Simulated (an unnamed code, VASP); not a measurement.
# Cross-check of BaZrO3 between VASP and the unnamed code

One calculation is typed for both programs; each brings its own data sets and cutoff. How far apart do they land?

Main program and level: unnamed code; plane waves, with VASP 6.6.1 beside it; relaxation of cell and atoms at PBEsol with D3(BJ) and relaxation of cell and atoms at r2SCAN.

## (1) The structure

Symmetry: Pm-3m, No. 221, cubic system. Conventional cell: a = 4.191 Å, b = 4.191 Å, c = 4.191 Å, α = 90.00°, β = 90.00°, γ = 90.00°. Nearest to Ba lie 12 O at 2.96 Å. Nearest to Zr lie 6 O at 2.10 Å. Nearest to O lie 2 Zr at 2.10 Å and 4 Ba at 2.96 Å. Farther neighbours and most contacts between anions are not listed.

Coordinates:

```cif
data_structure
_symmetry_space_group_name_H-M 'Pm-3m'
_symmetry_Int_Tables_number 221
_cell_length_a 4.1913
_cell_length_b 4.1913
_cell_length_c 4.1913
_cell_angle_alpha 90.000
_cell_angle_beta 90.000
_cell_angle_gamma 90.000
_cell_volume 73.63
loop_
_atom_site_label
_atom_site_type_symbol
_atom_site_symmetry_multiplicity
_atom_site_Wyckoff_symbol
_atom_site_fract_x
_atom_site_fract_y
_atom_site_fract_z
_atom_site_occupancy
Ba1 Ba 1 a 0.00000 0.00000 0.00000 1
Zr1 Zr 1 b 0.50000 0.50000 0.50000 1
O1 O 3 c 0.50000 0.50000 0.00000 1
```

## (2) VASP: relaxation of cell and atoms, PBEsol with D3(BJ)

The relaxed volume is the usual yardstick between codes: its relative difference is about their pressure difference at one cell divided by the bulk modulus.

Lines of VASP's logs that name or quote its potential files are left out.

Contents of INCAR:

```
SYSTEM = BaZrO3
PREC = Accurate
ENCUT = 520
EDIFF = 1E-07
NELM = 100
ISMEAR = 0
SIGMA = 0.03
LREAL = .FALSE.
ALGO = Normal
GGA = PS
IVDW = 12
NBANDS = 26
LORBIT = 11
LWAVE = .FALSE.
LCHARG = .FALSE.
KPAR = 4
IBRION = 2
NSW = 50
ISIF = 3
EDIFFG = -0.002
```

Contents of POSCAR:

```
BaZrO3
1.0
    4.1913400000      0.0000000000      0.0000000000
    0.0000000000      4.1913400000      0.0000000000
    0.0000000000      0.0000000000      4.1913400000
Ba Zr O
1 1 3
Direct
    0.0000000000      0.0000000000      0.0000000000
    0.5000000000      0.5000000000      0.5000000000
    0.5000000000      0.5000000000      0.0000000000
    0.5000000000      0.0000000000      0.5000000000
    0.0000000000      0.5000000000      0.5000000000
```

Contents of KPOINTS:

```
Automatic mesh
0
Gamma
6 6 6
0 0 0
```

The projector-augmented-wave data sets are Ba_sv, Zr_sv and O (PBE family, release 64).

The run is started by

```sh
> mpirun -np 4 vasp_std
```

Numbers of over 12 decimals in the logs are rounded to 6 here.

The log of the run:

```text
[banner, memory and clock lines left out]
running    4 mpi-ranks, on    1 nodes
 distrk:  each k-point on    1 cores,    4 groups
 distr:  one band on    1 cores,    1 groups

 POSCAR found type information on POSCAR BaZrO
 POSCAR found :  3 types and       5 ions
|                                                                             |
|               ----> ADVICE to this user running VASP <----                  |
|                                                                             |
|     You enforced a specific xc type in the INCAR file but a different       |
|     [... a line on the potential file left out ...]
|     I HOPE YOU KNOW WHAT YOU ARE DOING!                                     |
|                                                                             |

 LDA part: xc-table for (Slater+PW92), standard interpolation
 POSCAR, INCAR and KPOINTS ok, starting setup
 FFT: planning ... GRIDC
 FFT: planning ... GRID_SOFT
 FFT: planning ... GRID
 WAVECAR not read
 entering main loop
       N       E                     dE             d eps       ncg     rms          rms(c)
DAV:   1     0.320850158612E+03    0.32085E+03   -0.22206E+04  1040   0.152E+03
DAV:   2    -0.294955655578E+02   -0.35035E+03   -0.34236E+03  1292   0.370E+02
DAV:   3    -0.499556435607E+02   -0.20460E+02   -0.20407E+02  1646   0.866E+01
DAV:   4    -0.504921267022E+02   -0.53648E+00   -0.53587E+00  1438   0.112E+01
DAV:   5    -0.505036428165E+02   -0.11516E-01   -0.11515E-01  1484   0.127E+00    0.291E+01
DAV:   6    -0.437756563191E+02    0.67280E+01   -0.37239E+01  1272   0.388E+01    0.134E+01
DAV:   7    -0.436683885742E+02    0.10727E+00   -0.28765E+00  1474   0.953E+00    0.803E+00
DAV:   8    -0.436261151974E+02    0.42273E-01   -0.32925E-01  1324   0.448E+00    0.678E-01
DAV:   9    -0.436220926922E+02    0.40225E-02   -0.54495E-02  1462   0.135E+00    0.497E-01
DAV:  10    -0.436228177716E+02   -0.72508E-03   -0.14399E-02  1400   0.102E+00    0.253E-01
DAV:  11    -0.436224151823E+02    0.40259E-03   -0.21101E-03  1296   0.396E-01    0.290E-02
DAV:  12    -0.436224360799E+02   -0.20898E-04   -0.12510E-04  1418   0.783E-02    0.341E-02
DAV:  13    -0.436224339586E+02    0.21213E-05   -0.10972E-05  1468   0.239E-02    0.467E-03
DAV:  14    -0.436224339765E+02   -0.17918E-07   -0.14047E-06  1256   0.928E-03    0.287E-03
DAV:  15    -0.436224339194E+02    0.57147E-07   -0.16159E-07  1068   0.360E-03
   1 F= -.44885029E+02 E0= -.44885029E+02  d E =-.448850E+02
 curvature:   0.00 expect dE= 0.000E+00 dE for cont linesearch  0.000E+00
 trial: gam= 0.00000 g(F)=  0.000E+00 g(S)=  0.535E-01 ort = 0.000E+00 (trialstep = 0.100E+01)
 search vector abs. value=  0.535E-01
 bond charge predicted
       N       E                     dE             d eps       ncg     rms          rms(c)
DAV:   1    -0.439385427017E+02   -0.31611E+00   -0.11648E+01  1094   0.275E+01    0.682E+00
DAV:   2    -0.436250373142E+02    0.31351E+00   -0.13168E+00  1094   0.727E+00    0.250E+00
DAV:   3    -0.435625998348E+02    0.62437E-01   -0.19027E-01  1446   0.334E+00    0.542E-01
DAV:   4    -0.435598897882E+02    0.27100E-02   -0.47177E-02  1630   0.107E+00    0.500E-01
DAV:   5    -0.435619923892E+02   -0.21026E-02   -0.23095E-03  1530   0.282E-01    0.240E-01
DAV:   6    -0.435634102789E+02   -0.14179E-02   -0.32492E-03  1628   0.274E-01    0.550E-02
DAV:   7    -0.435634913250E+02   -0.81046E-04   -0.14691E-04  1376   0.739E-02    0.194E-02
DAV:   8    -0.435635046125E+02   -0.13288E-04   -0.35397E-05  1514   0.343E-02    0.440E-03
DAV:   9    -0.435635045017E+02    0.11081E-06   -0.17777E-06  1370   0.685E-03    0.289E-03
DAV:  10    -0.435635045519E+02   -0.50191E-07   -0.45642E-07  1318   0.522E-03
   2 F= -.44879373E+02 E0= -.44879373E+02  d E =0.565569E-02
 trial-energy change:    0.005656  1 .order    0.006564   -0.053506    0.066633
 step:   0.4566(harm=  0.4454)  dis= 0.00000  next Energy=   -44.897331 (dE=-0.123E-01)
 bond charge predicted
       N       E                     dE             d eps       ncg     rms          rms(c)
DAV:   1    -0.437189422908E+02   -0.15544E+00   -0.33967E+00  1090   0.149E+01    0.365E+00
DAV:   2    -0.436303063648E+02    0.88636E-01   -0.40036E-01  1156   0.398E+00    0.138E+00
DAV:   3    -0.436109463370E+02    0.19360E-01   -0.53936E-02  1386   0.178E+00    0.318E-01
DAV:   4    -0.436098288421E+02    0.11175E-02   -0.17925E-02  1572   0.662E-01    0.266E-01
DAV:   5    -0.436103818450E+02   -0.55300E-03   -0.70580E-04  1406   0.156E-01    0.144E-01
DAV:   6    -0.436108326660E+02   -0.45082E-03   -0.11675E-03  1672   0.172E-01    0.254E-02
DAV:   7    -0.436108460932E+02   -0.13427E-04   -0.68742E-05  1332   0.486E-02    0.148E-02
DAV:   8    -0.436108464611E+02   -0.36793E-06   -0.16548E-05  1356   0.251E-02    0.313E-03
DAV:   9    -0.436108463976E+02    0.63542E-07   -0.14299E-06  1404   0.673E-03    0.132E-03
DAV:  10    -0.436108463594E+02    0.38247E-07   -0.11149E-07   720   0.254E-03
   3 F= -.44897434E+02 E0= -.44897434E+02  d E =-.124048E-01
 curvature:  -0.22 expect dE=-0.184E-06 dE for cont linesearch -0.184E-06
 trial: gam=-0.00391 g(F)=  0.110E-63 g(S)=  0.826E-06 ort = 0.210E-03 (trialstep = 0.891E+00)
 search vector abs. value=  0.113E-09
 reached required accuracy - stopping structural energy minimisation
```

OUTCAR, selected parts (step 2):

```text
ion  position               nearest neighbor table
   1  0.000  0.000  0.000-   3 2.96   4 2.96   5 2.96   4 2.96   5 2.96   3 2.96   5 2.96   5 2.96
                             3 2.96   4 2.96   4 2.96   3 2.96   2 3.63   2 3.63   2 3.63   2 3.63
   2  0.500  0.500  0.500-   3 2.10   4 2.10   5 2.10   3 2.10   4 2.10   5 2.10   1 3.63   1 3.63
                             1 3.63   1 3.63   1 3.63   1 3.63   1 3.63   1 3.63
   3  0.500  0.500  0.000-   2 2.10   2 2.10   1 2.96   1 2.96   1 2.96   1 2.96
   4  0.500  0.000  0.500-   2 2.10   2 2.10   1 2.96   1 2.96   1 2.96   1 2.96
   5  0.000  0.500  0.500-   2 2.10   2 2.10   1 2.96   1 2.96   1 2.96   1 2.96

  LATTYP: Found a simple cubic cell.
 ALAT       =     4.1913400000

 Subroutine GETGRP returns: Found 48 space group operations
 (whereof 48 operations were pure point group operations)

The static configuration has the point symmetry O_h .

 Found     20 irreducible k-points:

   k-points           NKPTS =     20   k-points in BZ     NKDIM =     20   number of bands    NBANDS=     26

   dimension x,y,z NGX =    32 NGY =   32 NGZ =   32
   dimension x,y,z NGXF=    64 NGYF=   64 NGZF=   64

   ENCUT  =  520.0 eV  38.22 Ry    6.18 a.u.   7.79  7.79  7.79*2*pi/ulx,y,z

   NELECT =      40.0000    total number of electrons

 k-points in reciprocal lattice and weights: Automatic mesh
   0.00000000  0.00000000  0.00000000       0.005
   0.16666667  0.00000000  0.00000000       0.028
   0.33333333  0.00000000  0.00000000       0.028
   0.50000000  0.00000000  0.00000000       0.014
   0.16666667  0.16666667  0.00000000       0.056
   0.33333333  0.16666667  0.00000000       0.111
   0.50000000  0.16666667  0.00000000       0.056
   0.33333333  0.33333333  0.00000000       0.056
   0.50000000  0.33333333  0.00000000       0.056
[...]
0.50000000  0.50000000  0.33333333       0.028
   0.50000000  0.50000000  0.50000000       0.005

 Edisp (eV)   -1.31587

 average (electrostatic) potential at core
       1 -33.2944       2 -77.6602       3 -69.2314       4 -69.2314       5 -69.2314

 E-fermi :   3.9624

 k-point     1 :       0.0000    0.0000    0.0000
  band No.  band energies     occupation
    ...
     16       2.7358      2.00000
     17       2.7358      2.00000
     18       3.5664      2.00000
     19       3.5664      2.00000
     20       3.5664      2.00000
     21       6.9061      0.00000
     22       6.9061      0.00000
     23       6.9061      0.00000
     24       8.3269      0.00000
     25       8.3269      0.00000
    ...

 k-point     2 :       0.1667    0.0000    0.0000
  band No.  band energies     occupation
    ...
     16       2.4770      2.00000
     17       2.5226      2.00000
     18       2.8808      2.00000
     19       3.4807      2.00000
     20       3.4807      2.00000
     21       7.0082      0.00000
     22       7.5448      0.00000
     23       7.5448      0.00000
     24       8.7818      0.00000
     25       8.7933      0.00000
    ...

 k-point     3 :       0.3333    0.0000    0.0000
  band No.  band energies     occupation
    ...
     16       2.1116      2.00000
     17       2.1497      2.00000
     18       2.1557      2.00000
     19       3.3769      2.00000
     20       3.3769      2.00000
     21       7.2420      0.00000
     22       8.8250      0.00000
     23       8.8250      0.00000
     24       9.7021      0.00000
     25       9.8405      0.00000
    ...

 Edisp (eV)   -1.28659

  Total      -0.00534    -0.00534    -0.00534    -0.00000    -0.00000     0.00000
  in kB      -0.11834    -0.11834    -0.11834    -0.00000    -0.00000     0.00000
  external pressure =       -0.12 kB  Pullay stress =        0.00 kB

  energy-cutoff  :      520.00
  volume of cell :       72.32
      direct lattice vectors                 reciprocal lattice vectors
     4.166234140 -0.000000000 -0.000000000     0.240024916  0.000000000  0.000000000
    -0.000000000  4.166234140 -0.000000000     0.000000000  0.240024916  0.000000000
    -0.000000000 -0.000000000  4.166234140     0.000000000  0.000000000  0.240024916

 POSITION                                       TOTAL-FORCE (eV/Angst)
 -----------------------------------------------------------------------------------
      0.00000      0.00000      0.00000        -0.000000     -0.000000      0.000000
      2.08312      2.08312      2.08312         0.000000     -0.000000      0.000000
      2.08312      2.08312     -0.00000        -0.000000     -0.000000      0.000000
      2.08312     -0.00000      2.08312        -0.000000      0.000000      0.000000
     -0.00000      2.08312      2.08312         0.000000     -0.000000      0.000000
 -----------------------------------------------------------------------------------
    total drift:                                0.000000     -0.000000     -0.000000

  FREE ENERGIE OF THE ION-ELECTRON SYSTEM (eV)
  ---------------------------------------------------
  free  energy   TOTEN  =       -44.8974336627 eV

  energy  without entropy=      -44.8974336627  energy(sigma->0) =      -44.89743366

 reached required accuracy - stopping structural energy minimisation

 total charge
# of ion       s       p       d       tot
------------------------------------------
    1        1.998   5.618   0.285   7.901
    2        2.208   6.094   1.471   9.772
    3        1.557   3.474   0.000   5.032
    4        1.557   3.474   0.000   5.032
    5        1.557   3.474   0.000   5.032
--------------------------------------------------
tot          8.878  22.134   1.756  32.768

[... 3 further parts left out ...]
```

Harder data sets than Ba_sv exist (the GW ones), and pressures, volumes and forces can shift noticeably with them.

[end of part 1 of 2]

[Lines on the potential files, build, host, timing and source positions are cut from VASP's logs without a mark.]

[Logs are printed without paths, hosts, clocks, repeated set-up lines and the standing remarks that a program may print on its own settings, such as how far it seeks lower states.]

[Hosts, paths, dates, database ids (printed as entryN), source tags and the programs' standing remarks are cut or masked in the printed files.]
